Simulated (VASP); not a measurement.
# CsB3H3 (Fm-3m) in VASP: further runs

CsB3H3 is run at these levels: PBEsol; tasks: single point, relaxation of cell and atoms.

Everything below comes from runs of VASP 6.6.1. Logs are shortened: lines on timing, memory, paths and dates and some standing lists are left out, and cuts for length are marked.

## 1. The cell of the first run

Symmetry: Fm-3m, No. 225, cubic system. Conventional cell: a = 8.806 Å, b = 8.806 Å, c = 8.806 Å, α = 90.00°, β = 90.00°, γ = 90.00°. Within 4.1 Å of Cs (site symmetry -43m) lie 12 H at 3.12 Å and 12 B at 3.27 Å. H (site symmetry 4mm) has 1 B at 1.21 Å within 1.6 Å. Within 1.6 Å of B (site symmetry 4mm) lie 1 H at 1.21 Å.

## 2. Single point, PBEsol

The input, INCAR:

```
  PREC = Accurate
  ENCUT = 520
  EDIFF = 1E-7
  ISMEAR = 1
  SIGMA = 0.0204
  LREAL = F
  LASPH = T
  NELM = 60
  ALGO = Normal
  ISIF = 2
  LWAVE = F
  LCHARG = T
  GGA = PS
  LELF = T
  LVHAR = T
  NBANDS = 34
```

The input, KPOINTS:

```
regular mesh
0
Gamma
  6 6 6
```

The input, POSCAR:

```
CsB3H3
1.0
    0.0000000000      4.4030649728      4.4030649728
    4.4030649728      0.0000000000      4.4030649728
    4.4030649728      4.4030649728      0.0000000000
Cs H B
2 6 6
Direct
    0.2500000000      0.2500000000      0.2500000000
    0.7500000000      0.7500000000      0.7500000000
    0.7248782231      0.2751217769      0.2751217769
    0.2751217769      0.7248782231      0.2751217769
    0.2751217769      0.7248782231      0.7248782231
    0.7248782231      0.2751217769      0.7248782231
    0.2751217769      0.2751217769      0.7248782231
    0.7248782231      0.7248782231      0.2751217769
    0.8625087980      0.1374912020      0.1374912020
    0.1374912020      0.8625087980      0.1374912020
    0.1374912020      0.8625087980      0.8625087980
    0.8625087980      0.1374912020      0.8625087980
    0.1374912020      0.1374912020      0.8625087980
    0.8625087980      0.8625087980      0.1374912020
```

Potentials or basis: VASP PAW PBE potentials, release 64 (Cs_sv, H, B).

Launch:

```
$ cat potpaw_PBE.64/Cs_sv/POTCAR potpaw_PBE.64/H/POTCAR potpaw_PBE.64/B/POTCAR > POTCAR
$ mpirun -np 1 vasp_std > vasp.out
```

OUTCAR:

```text
PREC = Accurate
   ENCUT = 520
   EDIFF = 1E-7
   ISMEAR = 1
   LREAL = F
   LASPH = T
   NELM = 60
   ISIF = 2
   GGA = PS

 ion  position               nearest neighbor table
   1  0.250  0.250  0.250-
   2  0.750  0.750  0.750-
   3  0.725  0.275  0.275-   9 1.21
   4  0.275  0.725  0.275-  10 1.21
   5  0.275  0.725  0.725-  11 1.21
   6  0.725  0.275  0.725-  12 1.21
   7  0.275  0.275  0.725-  13 1.21
   8  0.725  0.725  0.275-  14 1.21
   9  0.863  0.137  0.137-   3 1.21  10 1.71  12 1.71  13 1.71  14 1.71
  10  0.137  0.863  0.137-   4 1.21   9 1.71  11 1.71  13 1.71  14 1.71
  11  0.137  0.863  0.863-   5 1.21  10 1.71  12 1.71  13 1.71  14 1.71
  12  0.863  0.137  0.863-   6 1.21   9 1.71  11 1.71  13 1.71  14 1.71
  13  0.137  0.137  0.863-   7 1.21   9 1.71  10 1.71  11 1.71  12 1.71
  14  0.863  0.863  0.137-   8 1.21   9 1.71  10 1.71  11 1.71  12 1.71

  LATTYP: Found a face centered cubic cell.
 ALAT       =     8.8061299456

  Lattice vectors:

 A1 = (   0.0000000000,   4.4030649728,   4.4030649728)
 A2 = (   4.4030649728,   0.0000000000,   4.4030649728)
 A3 = (   4.4030649728,   4.4030649728,   0.0000000000)

Analysis of symmetry for initial positions (statically):
=====================================================================
 Subroutine PRICEL returns:
 Original cell was already a primitive cell.

 Routine SETGRP: Setting up the symmetry group for a
 face centered cubic supercell.

 Subroutine GETGRP returns: Found 48 space group operations
[... 9 lines left out ...]

 Routine SETGRP: Setting up the symmetry group for a
 face centered cubic supercell.

 Subroutine GETGRP returns: Found 48 space group operations
[... 11 lines left out ...]
                                     Primitive cell

  volume of cell :     170.7243

  direct lattice vectors                    reciprocal lattice vectors
     0.000000000  4.403064973  4.403064973    -0.113557261  0.113557261  0.113557261
     4.403064973  0.000000000  4.403064973     0.113557261 -0.113557261  0.113557261
     4.403064973  4.403064973  0.000000000     0.113557261  0.113557261 -0.113557261

  length of vectors
     6.226874201  6.226874201  6.226874201     0.196686946  0.196686946  0.196686946

  position of ions in fractional coordinates (direct lattice)
     0.250000000  0.250000000  0.250000000
     0.750000000  0.750000000  0.750000000
     0.724878223  0.275121777  0.275121777
     0.275121777  0.724878223  0.275121777
     0.275121777  0.724878223  0.724878223
     0.724878223  0.275121777  0.724878223
     0.275121777  0.275121777  0.724878223
     0.724878223  0.724878223  0.275121777
     0.862508798  0.137491202  0.137491202
     0.137491202  0.862508798  0.137491202
     0.137491202  0.862508798  0.862508798
     0.862508798  0.137491202  0.862508798
     0.137491202  0.137491202  0.862508798
     0.862508798  0.862508798  0.137491202

  ion indices of the primitive-cell ions
   primitive index   ion index
                 1           1
                 2           2
                 3           3
                 4           4
                 5           5
                 6           6
                 7           7
                 8           8
                 9           9
                10          10
                11          11
                12          12
                13          13
                14          14

----------------------------------------------------------------------------------------

 KPOINTS: regular mesh

Automatic generation of k-mesh.
 Grid dimensions read from file:
 generate k-points for:    6    6    6

 Generating k-lattice:

  Cartesian coordinates                     Fractional coordinates (reciprocal lattice)
    -0.018926210  0.018926210  0.018926210     0.166666667  0.000000000  0.000000000
     0.018926210 -0.018926210  0.018926210     0.000000000  0.166666667  0.000000000
     0.018926210  0.018926210 -0.018926210     0.000000000  0.000000000  0.166666667

  Length of vectors
     0.032781158  0.032781158  0.032781158

  Shift w.r.t. Gamma in fractional coordinates (k-lattice)
     0.000000000  0.000000000  0.000000000

 Subroutine IBZKPT returns following result:
 ===========================================

 Found     16 irreducible k-points:

 Following reciprocal coordinates:
            Coordinates               Weight
  0.000000  0.000000  0.000000      1.000000
  0.166667  0.000000  0.000000      8.000000
  0.333333  0.000000  0.000000      8.000000
  0.500000  0.000000  0.000000      4.000000
  0.166667  0.166667  0.000000      6.000000
  0.333333  0.166667  0.000000     24.000000
[... 8 lines left out ...]
 -0.333333  0.333333  0.166667     24.000000
 -0.333333  0.500000  0.166667     12.000000
   k-points           NKPTS =     16   k-points in BZ     NKDIM =     16   number of bands    NBANDS=     34
   number of dos      NEDOS =    301   number of ions     NIONS =     14
[... 71 lines left out ...]

 k-point     1 :       0.0000    0.0000    0.0000
  band No.  band energies     occupation
      1     -19.3819      2.00000
      2     -19.2413      2.00000
      3     -12.3147      2.00000
      4      -6.6996      2.00000
      5      -6.6996      2.00000
      6      -6.6996      2.00000
[... 25 lines left out ...]
     32       8.7907      0.00000
     33       8.7907      0.00000

 k-point     2 :       0.1667    0.0000    0.0000
  band No.  band energies     occupation
      1     -19.3713      2.00000
      2     -19.2497      2.00000
      3     -12.3302      2.00000
      4      -7.0759      2.00000
      5      -6.9198      2.00000
      6      -6.9198      2.00000
[... 25 lines left out ...]
     32       9.1434      0.00000
     33       9.1434      0.00000

 k-point     3 :       0.3333    0.0000    0.0000
  band No.  band energies     occupation
      1     -19.3434      2.00000
      2     -19.2733      2.00000
      3     -12.3613      2.00000
      4      -7.2932      2.00000
      5      -7.0823      2.00000
      6      -7.0823      2.00000
[... 25 lines left out ...]
     32       9.1633      0.00000
     33       9.1633      0.00000

 k-point     4 :       0.5000    0.0000    0.0000
  band No.  band energies     occupation
      1     -19.3076      2.00000
      2     -19.3069      2.00000
      3     -12.3769      2.00000
      4      -7.3614      2.00000
      5      -7.1390      2.00000
      6      -7.1390      2.00000
[... 25 lines left out ...]
     32       8.8567      0.00000
     33       8.8567      0.00000

 k-point     5 :       0.1667    0.1667    0.0000
  band No.  band energies     occupation
      1     -19.3686      2.00000
      2     -19.2516      2.00000
      3     -12.3355      2.00000
      4      -7.1480      2.00000
      5      -7.1480      2.00000
      6      -6.7859      2.00000
[... 316 lines left out ...]
 k-point    14 :       0.5000    0.3333    0.1667
  band No.  band energies     occupation
      1     -19.3299      2.00000
      2     -19.2834      2.00000
      3     -12.3833      2.00000
      4      -7.5627      2.00000
      5      -7.3252      2.00000
      6      -7.0597      2.00000
[... 25 lines left out ...]
     32       8.5936      0.00000
     33       9.0445      0.00000

 k-point    15 :      -0.3333    0.3333    0.1667
  band No.  band energies     occupation
      1     -19.3059      2.00000
      2     -19.3058      2.00000
      3     -12.3941      2.00000
      4      -7.6593      2.00000
      5      -7.2064      2.00000
      6      -7.1858      2.00000
[... 25 lines left out ...]
     32       8.6684      0.00000
     33       9.4702      0.00000

 k-point    16 :      -0.3333    0.5000    0.1667
  band No.  band energies     occupation
      1     -19.3168      2.00000
      2     -19.2938      2.00000
      3     -12.3999      2.00000
      4      -7.7164      2.00000
      5      -7.4110      2.00000
      6      -7.0596      2.00000
[... 25 lines left out ...]
     32       8.6448      0.00000
     33       9.7997      0.00000
 [bands above 33 left out]

------------------------ aborting loop because EDIFF is reached ----------------------------------------

  FORCE on cell =-STRESS in cart. coord.  units (eV):
  Direction    XX          YY          ZZ          XY          YZ          ZX
  --------------------------------------------------------------------------------------
  -------------------------------------------------------------------------------------
  Total        5.4448691      5.4448691      5.4448691      0.0000000     -0.0000000     -0.0000000
  in kB       51.0978643     51.0978643     51.0978643      0.0000000     -0.0000000     -0.0000000
  external PRESSURE =      51.0978643 kB  Pullay stress =       0.0000000 kB

 VOLUME and BASIS-vectors are now :
 -----------------------------------------------------------------------------
  energy-cutoff  :      520.00
  volume of cell :      170.72
      direct lattice vectors                 reciprocal lattice vectors
     0.000000000  4.403064973  4.403064973    -0.113557261  0.113557261  0.113557261
     4.403064973  0.000000000  4.403064973     0.113557261 -0.113557261  0.113557261
     4.403064973  4.403064973  0.000000000     0.113557261  0.113557261 -0.113557261

 POSITION                                       TOTAL-FORCE (eV/Angst)
 -----------------------------------------------------------------------------------
      2.20153      2.20153      2.20153         0.000000      0.000000     -0.000000
      6.60460      6.60460      6.60460         0.000000     -0.000000     -0.000000
      2.42276      4.40306      4.40306         0.006594      0.000000     -0.000000
      4.40306      2.42276      4.40306         0.000000      0.006594     -0.000000
      6.38337      4.40306      4.40306        -0.006594      0.000000     -0.000000
      4.40306      6.38337      4.40306         0.000000     -0.006594     -0.000000
      4.40306      4.40306      2.42276         0.000000      0.000000      0.006594
      4.40306      4.40306      6.38337         0.000000      0.000000     -0.006594
      1.21077      4.40306      4.40306         0.039200      0.000000     -0.000000
      4.40306      1.21077      4.40306         0.000000      0.039200     -0.000000
      7.59536      4.40306      4.40306        -0.039200      0.000000     -0.000000
      4.40306      7.59536      4.40306         0.000000     -0.039200     -0.000000
      4.40306      4.40306      1.21077         0.000000      0.000000      0.039200
      4.40306      4.40306      7.59536         0.000000      0.000000     -0.039200
 -----------------------------------------------------------------------------------
    total drift:                                0.000000      0.000000      0.000000

  FREE ENERGIE OF THE ION-ELECTRON SYSTEM (eV)
  ---------------------------------------------------
  free  energy   TOTEN  =       -67.3893049276 eV

  energy  without entropy=      -67.3893213560  energy(sigma->0) =      -67.38931040
```

Run time: 2.9 min. Hardware: 1 thread of Oxide Virtual Turin-like, shared host; peak memory 0.32 GiB.

What came out:

- Free energy: -67.3893 eV
- Pressure: 5.1 GPa
- Largest force: 0.039 eV/Å
- Band gap on the k mesh: 3.59 eV, indirect (least direct gap 4.04 eV)

Forces in eV/Å, atoms in the order of the input:
```
Cs   0.000  0.000  0.000
Cs   0.000  0.000  0.000
H    0.007  0.000  0.000
H    0.000  0.007  0.000
H   -0.007  0.000  0.000
H    0.000 -0.007  0.000
H    0.000  0.000  0.007
H    0.000  0.000 -0.007
B    0.039  0.000  0.000
B    0.000  0.039  0.000
B   -0.039  0.000  0.000
B    0.000 -0.039  0.000
B    0.000  0.000  0.039
B    0.000  0.000 -0.039
```

Levels at points of the mesh, in eV from the valence-band top:
```
           k point  band 19  band 20  band 21  band 22  band 23  band 24
(0.00, 0.00, 0.00)     0.00     0.00     0.00     4.35     6.36     6.36
(0.50, 0.00, 0.00)    -0.78    -0.28    -0.28     4.60     4.60     6.15
(0.50, 0.50, 0.00)    -0.95    -0.45    -0.45     3.59     5.34     5.37
```

Caveat: the PAW data sets were made with another functional, which shifts forces and pressure a little; spin-orbit coupling is left out, which moves the levels of the heavy elements. A k mesh can miss the band edges.

## 3. Relaxation of cell and atoms, PBEsol, target pressure 5 GPa, at which the enthalpy is minimised

This run uses another cell than the first one, of 15.77 Å³/atom, 1.293 times its volume.

The input, INCAR:

```
  ALGO = Normal
  EDIFF = 1E-6
  EDIFFG = -0.03
  ENCUT = 600
  GGA = PS
  IBRION = 2
  ISIF = 3
  ISMEAR = 1
  LASPH = T
  LCHARG = F
  LREAL = F
  LWAVE = F
  NELM = 100
  NSW = 60
  PREC = Accurate
  PSTRESS = 50.0
  SIGMA = 0.0204
```

The input, KPOINTS:

```
k-points
0
Gamma
  6 6 6
```

The input, POSCAR:

```
CsB3H3
1.0
    0.0000000000      4.7967080000      4.7967080000
    4.7967080000      0.0000000000      4.7967080000
    4.7967080000      4.7967080000      0.0000000000
Cs H B
2 6 6
Direct
    0.2500000000      0.2500000000      0.2500000000
    0.7500000000      0.7500000000      0.7500000000
    0.7565000000      0.2435000000      0.2435000000
    0.2435000000      0.7565000000      0.2435000000
    0.2435000000      0.7565000000      0.7565000000
    0.7565000000      0.2435000000      0.7565000000
    0.2435000000      0.2435000000      0.7565000000
    0.7565000000      0.7565000000      0.2435000000
    0.8726000000      0.1274000000      0.1274000000
    0.1274000000      0.8726000000      0.1274000000
    0.1274000000      0.8726000000      0.8726000000
    0.8726000000      0.1274000000      0.8726000000
    0.1274000000      0.1274000000      0.8726000000
    0.8726000000      0.8726000000      0.1274000000
```

Potentials or basis: VASP PAW PBE potentials, release 64 (Cs_sv, H, B).

Launch:

```
$ cat potpaw_PBE.64/Cs_sv/POTCAR potpaw_PBE.64/H/POTCAR potpaw_PBE.64/B/POTCAR > POTCAR
$ mpirun -np 1 vasp_std > vasp.out
```

Wall time 30 min (1 thread of Oxide Virtual Turin-like, shared host); peak memory 0.47 GiB.

Results (log left out):

```yaml
Free_energy: -67.3956 eV
Relaxed_volume: 12.17 Å³/atom
Relaxed_cell: a = 6.222 Å, b = 6.222 Å, c = 6.222 Å, α = 60.00°, β = 60.00°, γ = 60.00°
Space_group_after_relaxing_to_0.05_Å: Fm-3m (No. 225)
Energy_change_on_relaxing_the_enthalpy_is_what_falls: -19.7 meV/atom
Ionic_steps: 13
Pressure_after_relaxing: 5.1 GPa
Largest_force_after_relaxing: 0.012 eV/Å
Band_gap_on_the_k_mesh: 3.57 eV, indirect (least direct gap 4.03 eV)
```

Forces in eV/Å, atoms in the order of the input:
```
Cs   0.000  0.000  0.000
Cs   0.000  0.000  0.000
H   -0.010  0.000  0.000
H    0.000 -0.010  0.000
H    0.010  0.000  0.000
H    0.000  0.010  0.000
H    0.000  0.000 -0.010
H    0.000  0.000  0.010
B   -0.012  0.000  0.000
B    0.000 -0.012  0.000
B    0.012  0.000  0.000
B    0.000  0.012  0.000
B    0.000  0.000 -0.012
B    0.000  0.000  0.012
```

The path:
```
step  energy change (eV)  largest force (eV/Å)  pressure (GPa)  volume (Å³)
   1              0.0000                2.7604            3.88       220.73
   2              3.2982               10.5168            8.60       217.22
   3             -0.5209                0.9439            3.60       219.77
   4             -0.7218                0.4207            1.80       215.68
   5             -0.6580                0.7192           -2.48       204.89
   6             -0.6495                0.5709           -2.05       199.98
   7             -0.5280                0.6339           -0.30       185.72
   8              0.2998                0.8552            5.96       159.27
   9             -0.2887                0.7060            2.06       173.83
  10             -0.3131                0.3324            3.10       172.54
  11             -0.2974                0.4574            3.98       171.53
  12             -0.2770                0.0344            5.06       170.41
  13             -0.2753                0.0123            5.12       170.35
```

Final structure:
```
Cs H B
1.0
     0.00000    4.39987    4.39987
     4.39987    0.00000    4.39987
     4.39987    4.39987    0.00000
Cs H B
2 6 6
Direct
  0.25000 0.25000 0.25000
  0.75000 0.75000 0.75000
  0.72448 0.27552 0.27552
  0.27552 0.72448 0.27552
  0.27552 0.72448 0.72448
  0.72448 0.27552 0.72448
  0.27552 0.27552 0.72448
  0.72448 0.72448 0.27552
  0.86226 0.13774 0.13774
  0.13774 0.86226 0.13774
  0.13774 0.86226 0.86226
  0.86226 0.13774 0.86226
  0.13774 0.13774 0.86226
  0.86226 0.86226 0.13774
```

Levels at points of the mesh, in eV from the valence-band top:
| k point | band 17 | band 18 | band 19 | band 20 | band 21 | band 22 | band 23 | band 24 | band 25 | band 26 |
| --- | --- | --- | --- | --- | --- | --- | --- | --- | --- | --- |
| (0.00, 0.00, 0.00) | -1.81 | -1.81 | 0.00 | 0.00 | 0.00 | 4.34 | 6.35 | 6.35 | 6.37 | 6.37 |
| (0.50, 0.00, 0.00) | -1.58 | -1.58 | -0.79 | -0.28 | -0.28 | 4.59 | 4.59 | 6.15 | 6.26 | 6.56 |
| (0.50, 0.50, 0.00) | -1.90 | -1.82 | -0.96 | -0.46 | -0.46 | 3.57 | 5.33 | 5.36 | 5.36 | 6.46 |

Caveat: the cell is relaxed towards a set pressure, so the enthalpy falls and the energy may rise; the volume moved by over 15 % at a fixed basis, so the end points are rough; the PAW data sets were made with another functional, which shifts forces and pressure a little; spin-orbit coupling is left out, which moves the levels of the heavy elements. A k mesh can miss the band edges.
